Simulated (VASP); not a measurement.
Crystal: MgNiH.

```xyz
3
Lattice="3.0881 0.0000 0.0000 0.0000 3.0881 0.0000 0.0000 0.0000 3.2570" Properties=species:S:1:pos:R:3 pbc="T T T"
Ni    1.5695    1.4581    1.4702
Mg    0.0145    3.0553    0.0305
H     1.5393    1.6019    3.2181
```

The cell comes from a database or a generator and needn't be the stable form of this composition.

The cell isn't the ideal one: atoms moved at random, drawn with an rms of 0.1 Å.

```yaml
Program: VASP 6.6.1
Task: relaxation of the atoms
Functional: PBE
Dispersion: D2
Potentials_or_basis: VASP PAW PBE potentials, release 64 (Ni, Mg, H)
Cutoff: 520 eV
k_mesh: 9 × 9 × 8
Occupations: gaussian, width 0.05 eV
Spin: collinear spin, random start
Starting_moments: "[0.65, 0.0, 0.0] μB"
Fixed_moment: 1 μB
Hubbard_terms: Ni d U = 3.5 eV, J = 0.5 eV
```

At the start: pressure 4.2 GPa; volume 10.35 Å³/atom.

Task: Where does the relaxation end?

Result: Over 13 steps the energy falls by 36.2 meV/atom; space group P4/mmm (No. 123, to 0.05 Å); moment 1.00 μB per cell.

The path:
| step | energy change (eV) | largest force (eV/Å) | pressure (GPa) |
| --- | --- | --- | --- |
| 1 | 0.0000 | 1.4558 | 4.22 |
| 2 | -0.0878 | 0.2441 | 3.12 |
| 3 | -0.0887 | 0.2293 | 3.14 |
| 4 | -0.0944 | 0.1961 | 3.10 |
| 5 | -0.1047 | 0.1035 | 3.13 |
| 6 | -0.0947 | 0.2805 | 3.11 |
| 7 | -0.1060 | 0.0975 | 3.18 |
| 8 | -0.1072 | 0.0584 | 2.83 |
| 9 | -0.1080 | 0.0481 | 3.10 |
| 10 | -0.1083 | 0.0512 | 2.90 |
| 11 | -0.1083 | 0.0524 | 3.06 |
| 12 | -0.1085 | 0.0267 | 3.06 |
| 13 | -0.1086 | 0.0035 | 2.95 |

Final structure:
```cif
data_structure
_symmetry_space_group_name_H-M 'P 1'
_symmetry_Int_Tables_number 1
_cell_length_a 3.0881
_cell_length_b 3.0881
_cell_length_c 3.2570
_cell_angle_alpha 90.000
_cell_angle_beta 90.000
_cell_angle_gamma 90.000
_cell_volume 31.06
loop_
_atom_site_label
_atom_site_type_symbol
_atom_site_fract_x
_atom_site_fract_y
_atom_site_fract_z
_atom_site_occupancy
Ni1 Ni 0.50371 0.49346 0.48289 1
Mg1 Mg 0.00382 0.99325 0.98312 1
H1 H 0.50387 0.49358 0.98281 1
```

Caveat: the total moment is fixed, so each spin has its own Fermi level; the U is typed as a test and isn't derived for this compound.

Time and hardware: the PBE+D2+U relaxation behind this (3 atoms in its input) took 14 min on one MPI rank of Intel Xeon Platinum 8259CL (Skylake/Cascade Lake). The host was shared with other jobs.
